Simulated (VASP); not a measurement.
**Y2BiO2: equation of state with PBE**

Y2BiO2:

```
CELL_PARAMETERS angstrom
-1.93561 1.93561 6.73631
1.93561 -1.93561 6.73631
1.93561 1.93561 -6.73631
ATOMIC_POSITIONS crystal
Bi 0.00000 0.00000 0.00000
Y 0.33158 0.33158 0.00000
Y 0.66842 0.66842 0.00000
O 0.25000 0.75000 0.50000
O 0.75000 0.25000 0.50000
```

The cell comes from a database or a generator and needn't be the stable form of this composition.

| Quantity | Value |
| --- | --- |
| Program | VASP 6.6.1 |
| Task | equation of state |
| Functional | PBE |
| Potentials or basis | VASP PAW PBE potentials, release 64 (Bi_d, Y_sv, O) |
| Cutoff | 520 eV |
| k mesh | 10 × 10 × 10 |
| Occupations | fermi-dirac, width 0.05 eV |
| Spin | no spin polarisation |

```yaml
Equilibrium_volume: 20.45 Å³/atom
Bulk_modulus_at_fixed_shape_and_positions: 97 GPa
Pressure_derivative_of_the_bulk_modulus: "4.2 (rough: it moves with the points fitted)"
```

Energy against volume, from the lowest point:
```
volume (Å³/atom)  energy (meV/atom)
          18.979              36.14
          19.383              18.17
          19.787               6.56
          20.191               0.69
          20.594               0.00
```

All runs of the series together: 52 min on 1 thread of AMD EPYC 9R45 (Zen 5), on a shared host.

Caveat: the cell was scaled at fixed shape and fractional positions, which overstates the stiffness of a crystal with free parameters, most of all of layers and chains.
